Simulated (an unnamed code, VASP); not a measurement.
# Cross-check of CuI between VASP and the unnamed code, part 2 of 3

Wanted: the spread between two codes on one cell, functional and k mesh. The cell is taken from a series of VASP runs on this material, whose earlier steps may have relaxed, scaled or displaced it; both programs get it as it stands.

VASP 6.6.1 and the unnamed code.

So far: The structure; the unnamed code: zone-centre phonons, PBEsol.

## (3) VASP: zone-centre phonons, PBEsol

Level of this step: PBEsol; plane waves and PAW (I, Cu) (VASP).

The same cell, functional and mesh now go to VASP, with its own data sets and cutoff.

Lines of VASP's logs that name or quote its potential files are left out.

Input file INCAR:

```
SYSTEM = CuI
PREC = Accurate
ENCUT = 450
EDIFF = 1E-08
NELM = 100
ISMEAR = 0
SIGMA = 0.03
LREAL = .FALSE.
ALGO = Normal
GGA = PS
NBANDS = 15
LASPH = .TRUE.
LORBIT = 11
LWAVE = .FALSE.
LCHARG = .FALSE.
KPAR = 4
IBRION = 8
LEPSILON = .TRUE.
LPEAD = .TRUE.
ISIF = 2
```

Input file POSCAR:

```
CuI
1.0
    0.0000000000      2.9689493459      2.9689493459
    2.9689493459      0.0000000000      2.9689493459
    2.9689493459      2.9689493459      0.0000000000
I Cu
1 1
Direct
    0.0000000000      0.0000000000      0.0000000000
    0.7500000000      0.7500000000      0.7500000000
```

Input file KPOINTS:

```
Automatic mesh
0
Gamma
10 10 10
0 0 0
```

Potentials, in the order of the species: I and Cu (PBE family, release 64).

Launch:

```
$ mpirun -np 4 vasp_std
```

Numbers of over 12 decimals in the logs are rounded to 6 here.

The log of the run:

```text
[banner, memory and clock lines left out]
running    4 mpi-ranks, on    1 nodes
 distrk:  each k-point on    1 cores,    4 groups
 distr:  one band on    1 cores,    1 groups

 POSCAR found type information on POSCAR I Cu
 POSCAR found :  2 types and       2 ions
|                                                                             |
|               ----> ADVICE to this user running VASP <----                  |
|                                                                             |
|     You enforced a specific xc type in the INCAR file but a different       |
|     [... a line on the potential file left out ...]
|     I HOPE YOU KNOW WHAT YOU ARE DOING!                                     |
|                                                                             |

 LDA part: xc-table for (Slater+PW92), standard interpolation
 POSCAR, INCAR and KPOINTS ok, starting setup
 FFT: planning ... GRIDC
 FFT: planning ... GRID_SOFT
 FFT: planning ... GRID
 WAVECAR not read
 entering main loop
       N       E                     dE             d eps       ncg     rms          rms(c)
DAV:   1     0.889073621014E+02    0.88907E+02   -0.69241E+03  1410   0.114E+03
DAV:   2    -0.118695176940E+01   -0.90094E+02   -0.82118E+02  1466   0.229E+02
DAV:   3    -0.650660318519E+01   -0.53197E+01   -0.52403E+01  1900   0.601E+01
DAV:   4    -0.665696587141E+01   -0.15036E+00   -0.15029E+00  1651   0.950E+00
DAV:   5    -0.666479342420E+01   -0.78276E-02   -0.78274E-02  2224   0.243E+00    0.635E+00
DAV:   6    -0.657209653369E+01    0.92697E-01   -0.45883E+00  1438   0.598E+01    0.411E+00
DAV:   7    -0.632302390360E+01    0.24907E+00   -0.10553E+00  1543   0.366E+01    0.177E+00
DAV:   8    -0.632441288570E+01   -0.13890E-02   -0.68401E-02  2137   0.483E+00    0.661E-01
DAV:   9    -0.631982046423E+01    0.45924E-02   -0.16369E-02  1707   0.376E+00    0.243E-01
DAV:  10    -0.631991829994E+01   -0.97836E-04   -0.78187E-04  1810   0.223E-01    0.197E-01
DAV:  11    -0.631983299682E+01    0.85303E-04   -0.24877E-04  1847   0.506E-01    0.471E-02
DAV:  12    -0.631983695281E+01   -0.39560E-05   -0.15165E-04  2311   0.283E-01    0.442E-02
DAV:  13    -0.631983796697E+01   -0.10142E-05   -0.92793E-06  1564   0.211E-02    0.395E-02
DAV:  14    -0.631983765938E+01    0.30759E-06   -0.14103E-06  2227   0.178E-02    0.789E-03
DAV:  15    -0.631983704427E+01    0.61511E-06   -0.12465E-06  2057   0.343E-02    0.110E-02
DAV:  16    -0.631983673958E+01    0.30469E-06   -0.53159E-07  2219   0.171E-02    0.186E-03
DAV:  17    -0.631983674961E+01   -0.10026E-07   -0.33972E-08  1690   0.374E-03    0.491E-04
DAV:  18    -0.631983678013E+01   -0.30521E-07   -0.46955E-09   978   0.214E-03    0.726E-04
DAV:  19    -0.631983678748E+01   -0.73478E-08   -0.24108E-09   845   0.105E-03
   1 F= -.63198368E+01 E0= -.63198368E+01  d E =-.100127E-12
 Linear response reoptimize wavefunctions to high precision
DAV:   1    -0.631983678430E+01    0.31785E-08   -0.16754E-09  1205   0.468E-04
DAV:   2    -0.631983678427E+01    0.30468E-10   -0.32560E-10   796   0.216E-04
 Linear response to external field (no local field effect), progress :
  Direction:   1
       N       E                     dE             d eps       ncg     rms          rms(c)
RMM:   1    -0.447373858906E+00   -0.44737E+00    0.57813E-01   859   0.193E+01
RMM:   2    -0.937069962304E+00   -0.48970E+00    0.11075E-01  1163   0.272E+00
RMM:   3    -0.966162950044E+00   -0.29093E-01    0.48570E-04  1218   0.114E+00
RMM:   4    -0.969580124576E+00   -0.34172E-02   -0.22264E-03  1334   0.413E-01
RMM:   5    -0.969930663326E+00   -0.35054E-03   -0.50662E-04  1293   0.119E-01
RMM:   6    -0.969939306458E+00   -0.86431E-05   -0.35235E-05  1298   0.373E-02
RMM:   7    -0.969940301593E+00   -0.99514E-06   -0.49495E-06  1317   0.129E-02
RMM:   8    -0.969940444163E+00   -0.14257E-06   -0.77183E-07  1287   0.488E-03
RMM:   9    -0.969940460375E+00   -0.16212E-07   -0.11694E-07  1148   0.164E-03
RMM:  10    -0.969940462857E+00   -0.24826E-08   -0.34477E-08   961   0.632E-04
 change of polarisation eV/A/(eV/A) component  1 :     1.940     0.813     0.228
 dielectric tensor                  component  1 :     7.707     2.810     0.790
 Linear response to external field (no local field effect), progress :
  Direction:   2
       N       E                     dE             d eps       ncg     rms          rms(c)
RMM:   1    -0.487872429417E+00   -0.48787E+00    0.67590E-01   860   0.191E+01
RMM:   2    -0.101847362099E+01   -0.53060E+00    0.12107E-01  1175   0.280E+00
RMM:   3    -0.105035416850E+01   -0.31881E-01   -0.39955E-03  1236   0.119E+00
RMM:   4    -0.105400375227E+01   -0.36496E-02   -0.17934E-03  1331   0.395E-01
RMM:   5    -0.105438244191E+01   -0.37869E-03   -0.61845E-04  1298   0.123E-01
RMM:   6    -0.105439116440E+01   -0.87225E-05   -0.36711E-05  1294   0.362E-02
RMM:   7    -0.105439225371E+01   -0.10893E-05   -0.50948E-06  1321   0.129E-02
RMM:   8    -0.105439238290E+01   -0.12919E-06   -0.67383E-07  1274   0.462E-03
RMM:   9    -0.105439239838E+01   -0.15486E-07   -0.37258E-08  1162   0.152E-03
RMM:  10    -0.105439240430E+01   -0.59176E-08   -0.30335E-09   963   0.550E-04
 change of polarisation eV/A/(eV/A) component  2 :     0.813     2.109    -0.343
 dielectric tensor                  component  2 :     2.811     8.291    -1.187
[...]
N       E                     dE             d eps       ncg     rms          rms(c)
RMM:   1    -0.411941468301E+00   -0.41194E+00    0.48930E-01  3100   0.182E+01
RMM:   2    -0.840609527145E+00   -0.42867E+00    0.92039E-02  4185   0.259E+00    0.130E+00
RMM:   3    -0.828100515776E+00    0.12509E-01   -0.24020E-02  7957   0.155E+00    0.777E-01
RMM:   4    -0.848941038328E+00   -0.20841E-01   -0.43363E-02  9477   0.128E+00    0.173E-01
RMM:   5    -0.853839214980E+00   -0.48982E-02   -0.24778E-03  8500   0.328E-01    0.796E-02
RMM:   6    -0.859893985310E+00   -0.60548E-02   -0.36085E-04  8724   0.150E-01    0.260E-02
RMM:   7    -0.859668530444E+00    0.22545E-03   -0.39033E-05  8922   0.495E-02    0.225E-02
RMM:   8    -0.860194283650E+00   -0.52575E-03   -0.17968E-05  8414   0.267E-02    0.732E-03
RMM:   9    -0.860280693741E+00   -0.86410E-04    0.29078E-05  8549   0.142E-02    0.471E-03
RMM:  10    -0.860240503955E+00    0.40190E-04   -0.21670E-06  9415   0.514E-03    0.145E-03
RMM:  11    -0.860217412419E+00    0.23092E-04    0.57407E-07  8980   0.156E-03    0.770E-04
RMM:  12    -0.860221110899E+00   -0.36985E-05    0.26210E-09  9278   0.634E-04    0.145E-04
RMM:  13    -0.860222895653E+00   -0.17848E-05    0.37264E-07  9245   0.249E-04    0.573E-05
RMM:  14    -0.860224352886E+00   -0.14572E-05   -0.17846E-07  7474   0.112E-04    0.623E-06
 change of polarisation eV/A/(eV/A) component  2 :     0.283     1.622     0.138
 dielectric tensor                  component  2 :     0.977     6.608     0.478
 Linear response to external field, progress :
  Direction:   3
       N       E                     dE             d eps       ncg     rms          rms(c)
RMM:   1    -0.412528487181E+00   -0.41253E+00    0.48343E-01  3099   0.182E+01
RMM:   2    -0.840615561686E+00   -0.42809E+00    0.92002E-02  4186   0.259E+00    0.130E+00
RMM:   3    -0.828096677041E+00    0.12519E-01   -0.23987E-02  7955   0.155E+00    0.777E-01
RMM:   4    -0.848947060845E+00   -0.20850E-01   -0.43418E-02  9481   0.128E+00    0.173E-01
RMM:   5    -0.853833826061E+00   -0.48868E-02   -0.24823E-03  8498   0.329E-01    0.797E-02
RMM:   6    -0.859893539444E+00   -0.60597E-02   -0.36372E-04  8723   0.150E-01    0.260E-02
RMM:   7    -0.859666828407E+00    0.22671E-03   -0.41061E-05  8936   0.493E-02    0.225E-02
RMM:   8    -0.860219364177E+00   -0.55254E-03   -0.13983E-05  8472   0.258E-02    0.674E-03
RMM:   9    -0.860276565438E+00   -0.57201E-04    0.26253E-05  8547   0.136E-02    0.470E-03
RMM:  10    -0.860239845136E+00    0.36720E-04   -0.23471E-06  9332   0.506E-03    0.158E-03
RMM:  11    -0.860217121214E+00    0.22724E-04    0.27714E-07  9023   0.154E-03    0.684E-04
RMM:  12    -0.860221070188E+00   -0.39490E-05    0.11905E-07  9250   0.637E-04    0.137E-04
RMM:  13    -0.860222913886E+00   -0.18437E-05    0.38693E-07  9231   0.246E-04    0.477E-05
RMM:  14    -0.860224401102E+00   -0.14872E-05   -0.15483E-07  7531   0.112E-04    0.787E-06
 change of polarisation eV/A/(eV/A) component  3 :     0.227     0.266     1.622
 dielectric tensor                  component  3 :     0.785     0.919     6.608
 Linear response DOF=           2
 Linear response progress:
  Degree of freedom:   1/  2
       N       E                     dE             d eps       ncg     rms          rms(c)
RMM:   1    -0.761211273106E-01   -0.76121E-01    0.89043E-02 11579   0.224E+00
RMM:   2    -0.767904190090E-01   -0.66929E-03   -0.63566E-03  7887   0.934E-01    0.104E-01
RMM:   3    -0.774505954676E-01   -0.66018E-03   -0.24455E-03  8855   0.329E-01    0.436E-02
RMM:   4    -0.775249939096E-01   -0.74398E-04   -0.22545E-04  9011   0.101E-01    0.441E-02
RMM:   5    -0.776106756156E-01   -0.85682E-04   -0.29602E-05  8886   0.376E-02    0.361E-03
RMM:   6    -0.775964951378E-01    0.14180E-04   -0.30938E-06  8920   0.114E-02    0.148E-03
RMM:   7    -0.775834213559E-01    0.13074E-04   -0.33541E-07  8953   0.457E-03    0.749E-04
RMM:   8    -0.775802070778E-01    0.32143E-05   -0.13079E-07  8625   0.206E-03    0.722E-04
RMM:   9    -0.775798202228E-01    0.38685E-06   -0.25845E-08  9295   0.880E-04    0.608E-04
RMM:  10    -0.775802670758E-01   -0.44685E-06   -0.14559E-08  9213   0.288E-04    0.312E-04
RMM:  11    -0.775801359985E-01    0.13108E-06   -0.43694E-09  8997   0.134E-04    0.120E-04
RMM:  12    -0.775800575697E-01    0.78429E-07    0.15592E-08  9282   0.575E-05    0.749E-05
RMM:  13    -0.775799923794E-01    0.65190E-07   -0.73145E-09  8887   0.397E-05    0.438E-06
RMM:  14    -0.775799533706E-01    0.39009E-07   -0.24300E-09  9576   0.302E-05    0.147E-05
RMM:  15    -0.775799676556E-01   -0.14285E-07   -0.10040E-09  8859   0.232E-05    0.493E-06
RMM:  16    -0.775799681586E-01   -0.50294E-09    0.12776E-10  8272   0.210E-05    0.116E-06
 first order change of Fermi-energy   0.29020E-03
 force on displaced ion       1 direction 1 :  -3.291   0.000   0.000
 Born effective charge ion    1 direction 1 :  -1.006   0.000   0.000
 Linear response progress:
  Degree of freedom:   2/  2
       N       E                     dE             d eps       ncg     rms          rms(c)
RMM:   1    -0.246544712489E+00   -0.24654E+00   -0.12488E-01  7337   0.482E+00
RMM:   2    -0.246348112311E+00    0.19660E-03   -0.75399E-03  7095   0.987E-01    0.815E-02
RMM:   3    -0.246661495102E+00   -0.31338E-03   -0.88558E-04  8013   0.234E-01    0.488E-02
RMM:   4    -0.247010933986E+00   -0.34944E-03   -0.85793E-05  8473   0.747E-02    0.485E-03
RMM:   5    -0.247002310727E+00    0.86233E-05   -0.53118E-06  8553   0.176E-02    0.345E-03
RMM:   6    -0.247000424378E+00    0.18863E-05   -0.47961E-07  8720   0.677E-03    0.149E-03
RMM:   7    -0.247005681460E+00   -0.52571E-05   -0.11995E-07  8697   0.268E-03    0.773E-04
RMM:   8    -0.247003197615E+00    0.24838E-05   -0.17004E-08  8814   0.870E-04    0.283E-04
RMM:   9    -0.247002519081E+00    0.67853E-06   -0.28717E-09  8806   0.316E-04    0.359E-05
RMM:  10    -0.247002821719E+00   -0.30264E-06   -0.24307E-09  8718   0.150E-04    0.225E-05
RMM:  11    -0.247002884241E+00   -0.62521E-07   -0.77196E-10  9016   0.660E-05    0.436E-06
RMM:  12    -0.247002919011E+00   -0.34770E-07   -0.86796E-10  8863   0.393E-05    0.795E-06
RMM:  13    -0.247002922793E+00   -0.37823E-08   -0.16654E-09  8982   0.302E-05    0.198E-06
 first order change of Fermi-energy  -0.36934E-04
 force on displaced ion       2 direction 1 :  -3.300   0.000   0.000
 Born effective charge ion    2 direction 1 :   1.005   0.000   0.000
 Born effective charges drift removed
 Linear response finished
```

OUTCAR, selected parts (step 3):

```text
ion  position               nearest neighbor table
   1  0.000  0.000  0.000-   2 2.57   2 2.57   2 2.57   2 2.57
   2  0.750  0.750  0.750-   1 2.57   1 2.57   1 2.57   1 2.57

  LATTYP: Found a face centered cubic cell.
 ALAT       =     5.9378986918

 Subroutine GETGRP returns: Found 24 space group operations
 (whereof 24 operations were pure point group operations)

The static configuration has the point symmetry T_d .

 Found     47 irreducible k-points:

   k-points           NKPTS =     47   k-points in BZ     NKDIM =     47   number of bands    NBANDS=     15

   dimension x,y,z NGX =    30 NGY =   30 NGZ =   30
   dimension x,y,z NGXF=    60 NGYF=   60 NGZF=   60

   ENCUT  =  450.0 eV  33.07 Ry    5.75 a.u.   7.26  7.26  7.26*2*pi/ulx,y,z

   NELECT =      18.0000    total number of electrons

 k-points in reciprocal lattice and weights: Automatic mesh
   0.00000000  0.00000000  0.00000000       0.001
   0.10000000  0.00000000  0.00000000       0.008
   0.20000000  0.00000000  0.00000000       0.008
   0.30000000  0.00000000  0.00000000       0.008
   0.40000000  0.00000000  0.00000000       0.008
   0.50000000  0.00000000  0.00000000       0.004
   0.10000000  0.10000000  0.00000000       0.006
   0.20000000  0.10000000  0.00000000       0.024
   0.30000000  0.10000000  0.00000000       0.024
[...]
-0.30000000  0.40000000  0.20000000       0.024
  -0.30000000  0.50000000  0.20000000       0.012

 average (electrostatic) potential at core
       1 -91.7025       2 -65.3000

  Total       -0.0006545     -0.0006545     -0.0006545     -0.0000000     -0.0000000      0.0000000
  in kB       -0.0200341     -0.0200341     -0.0200341     -0.0000000     -0.0000000      0.0000000
  external PRESSURE =      -0.0200341 kB  Pullay stress =       0.0000000 kB

  energy-cutoff  :      450.00
  volume of cell :       52.34
      direct lattice vectors                 reciprocal lattice vectors
     0.000000000  2.968949346  2.968949346    -0.168409744  0.168409744  0.168409744
     2.968949346  0.000000000  2.968949346     0.168409744 -0.168409744  0.168409744
     2.968949346  2.968949346  0.000000000     0.168409744  0.168409744 -0.168409744

 POSITION                                       TOTAL-FORCE (eV/Angst)
 -----------------------------------------------------------------------------------
      0.00000      0.00000      0.00000         0.000000      0.000000      0.000000
      4.45342      4.45342      4.45342        -0.000000     -0.000000     -0.000000
 -----------------------------------------------------------------------------------
    total drift:                               -0.000001     -0.000001     -0.000001

 MACROSCOPIC STATIC DIELECTRIC TENSOR (including local field effects in DFT)
 ------------------------------------------------------
           6.608484    -0.000000     0.000000
          -0.000000     6.608484     0.000000
           0.000000    -0.000000     6.608484
 ------------------------------------------------------

 PIEZOELECTRIC TENSOR (including local field effects)  for field in x, y, z        (C/m^2)
          XX          YY          ZZ          XY          YZ          ZX
  --------------------------------------------------------------------------------
  x     0.00000     0.00000    -0.00000     0.00000    -0.31640     0.00000
  y    -0.00000     0.00000     0.00000     0.00000     0.00000    -0.31640
  z     0.00000    -0.00000     0.00000    -0.31640     0.00000     0.00000

 BORN EFFECTIVE CHARGES (including local field effects) (in |e|, cummulative output)
 ---------------------------------------------------------------------------------
 ion    1
    1    -1.00581     0.00000     0.00000
    2     0.00000    -1.00581     0.00000
    3    -0.00000    -0.00000    -1.00581
 ion    2
    1     1.00581    -0.00000    -0.00000
    2    -0.00000     1.00581    -0.00000
    3     0.00000     0.00000     1.00581

 Eigenvectors and eigenvalues of the dynamical matrix
 ----------------------------------------------------

   1 f  =    4.362099 THz    27.407878 2PiTHz  145.503968 cm-1    18.040185 meV
             X         Y         Z           dx          dy          dz
      0.000000  0.000000  0.000000     0.577126   -0.000000    0.000000
      4.453424  4.453424  4.453424    -0.816655    0.000000    0.000000

   2 f  =    4.362099 THz    27.407878 2PiTHz  145.503968 cm-1    18.040185 meV
             X         Y         Z           dx          dy          dz
      0.000000  0.000000  0.000000    -0.000000   -0.577126    0.000000
      4.453424  4.453424  4.453424     0.000000    0.816655    0.000000

   3 f  =    4.362099 THz    27.407878 2PiTHz  145.503968 cm-1    18.040185 meV
             X         Y         Z           dx          dy          dz
      0.000000  0.000000  0.000000     0.000000    0.000000   -0.577126
      4.453424  4.453424  4.453424     0.000000   -0.000000    0.816655

   4 f/i=    0.002719 THz     0.017086 2PiTHz    0.090706 cm-1     0.011246 meV
             X         Y         Z           dx          dy          dz
      0.000000  0.000000  0.000000    -0.014720    0.174612    0.797634
      4.453424  4.453424  4.453424    -0.010403    0.123398    0.563684

   5 f/i=    0.002719 THz     0.017086 2PiTHz    0.090706 cm-1     0.011246 meV
             X         Y         Z           dx          dy          dz
      0.000000  0.000000  0.000000     0.816486   -0.004338    0.016018
      4.453424  4.453424  4.453424     0.577007   -0.003066    0.011320

   6 f/i=    0.002719 THz     0.017086 2PiTHz    0.090706 cm-1     0.011246 meV
             X         Y         Z           dx          dy          dz
      0.000000  0.000000  0.000000    -0.007662   -0.797758    0.174498
      4.453424  4.453424  4.453424    -0.005415   -0.563771    0.123317

 MACROSCOPIC STATIC DIELECTRIC TENSOR IONIC CONTRIBUTION
 ------------------------------------------------------
           1.061401     0.000000     0.000000
           0.000000     1.061401     0.000000
           0.000000     0.000000     1.061401
 ------------------------------------------------------

 ELASTIC MODULI CONTR FROM IONIC RELAXATION (kBar)
 Direction    XX          YY          ZZ          XY          YZ          ZX
 --------------------------------------------------------------------------------
 XX          -0.0000     -0.0000     -0.0000      0.0000     -0.0000     -0.0000
 YY          -0.0000     -0.0000     -0.0000      0.0000      0.0000      0.0000
 ZZ          -0.0000     -0.0000     -0.0000      0.0000      0.0000     -0.0000
 XY           0.0000      0.0000      0.0000   -181.5060     -0.0000     -0.0000
 YZ          -0.0000      0.0000      0.0000     -0.0000   -181.5060     -0.0000
 ZX          -0.0000      0.0000     -0.0000     -0.0000     -0.0000   -181.5060
 --------------------------------------------------------------------------------

 PIEZOELECTRIC TENSOR IONIC CONTR  for field in x, y, z        (C/m^2)
          XX          YY          ZZ          XY          YZ          ZX
  --------------------------------------------------------------------------------
  x     0.00000    -0.00000    -0.00000     0.00000     0.41301     0.00000
  y     0.00000    -0.00000     0.00000     0.00000     0.00000     0.41301
  z    -0.00000    -0.00000    -0.00000     0.41301     0.00000     0.00000
```

The dielectric response converges more slowly with the mesh than energies do, so tensor and charges may still move on a finer one.

## (4) Comparison

Known differences besides the potentials themselves: the data sets hold 36 valence electrons in the unnamed code (default PAW (the set named soft_2) files) and 18 in VASP; the cutoff is 420 eV in the unnamed code and 450 eV in VASP; the unnamed code makes its cores anew for this functional, VASP keeps those of its PBE data sets. Total energies have different zeros and are not compared.

The two programs side by side:

```
                                     quantity  unnamed  VASP  difference
                                        ε∞ xx    6.70   6.61     +1.42 %
                                        ε∞ yy    6.70   6.61     +1.42 %
                                        ε∞ zz    6.70   6.61     +1.42 %
 Born charge of I1 (mean of the diagonal) (e)   -1.00  -1.01        0.00
Born charge of Cu2 (mean of the diagonal) (e)    1.00   1.01        0.00
                   optical mode 1 to 3 (cm⁻¹)   144.8  145.5     -0.45 %
```

Modes are paired by rising frequency and degeneracy, not by their patterns, so a pair may still set unlike modes beside each other.

(Continued in part 3 of 3.)

[Lines on the potential files, build, host, timing and source positions are cut from VASP's logs without a mark.]

[Logs are printed without paths, hosts, clocks, repeated set-up lines and the standing remarks that a program may print on its own settings, such as how far it seeks lower states.]

[Hosts, paths, dates, database ids (printed as entryN), source tags and the programs' standing remarks are cut or masked in the printed files.]
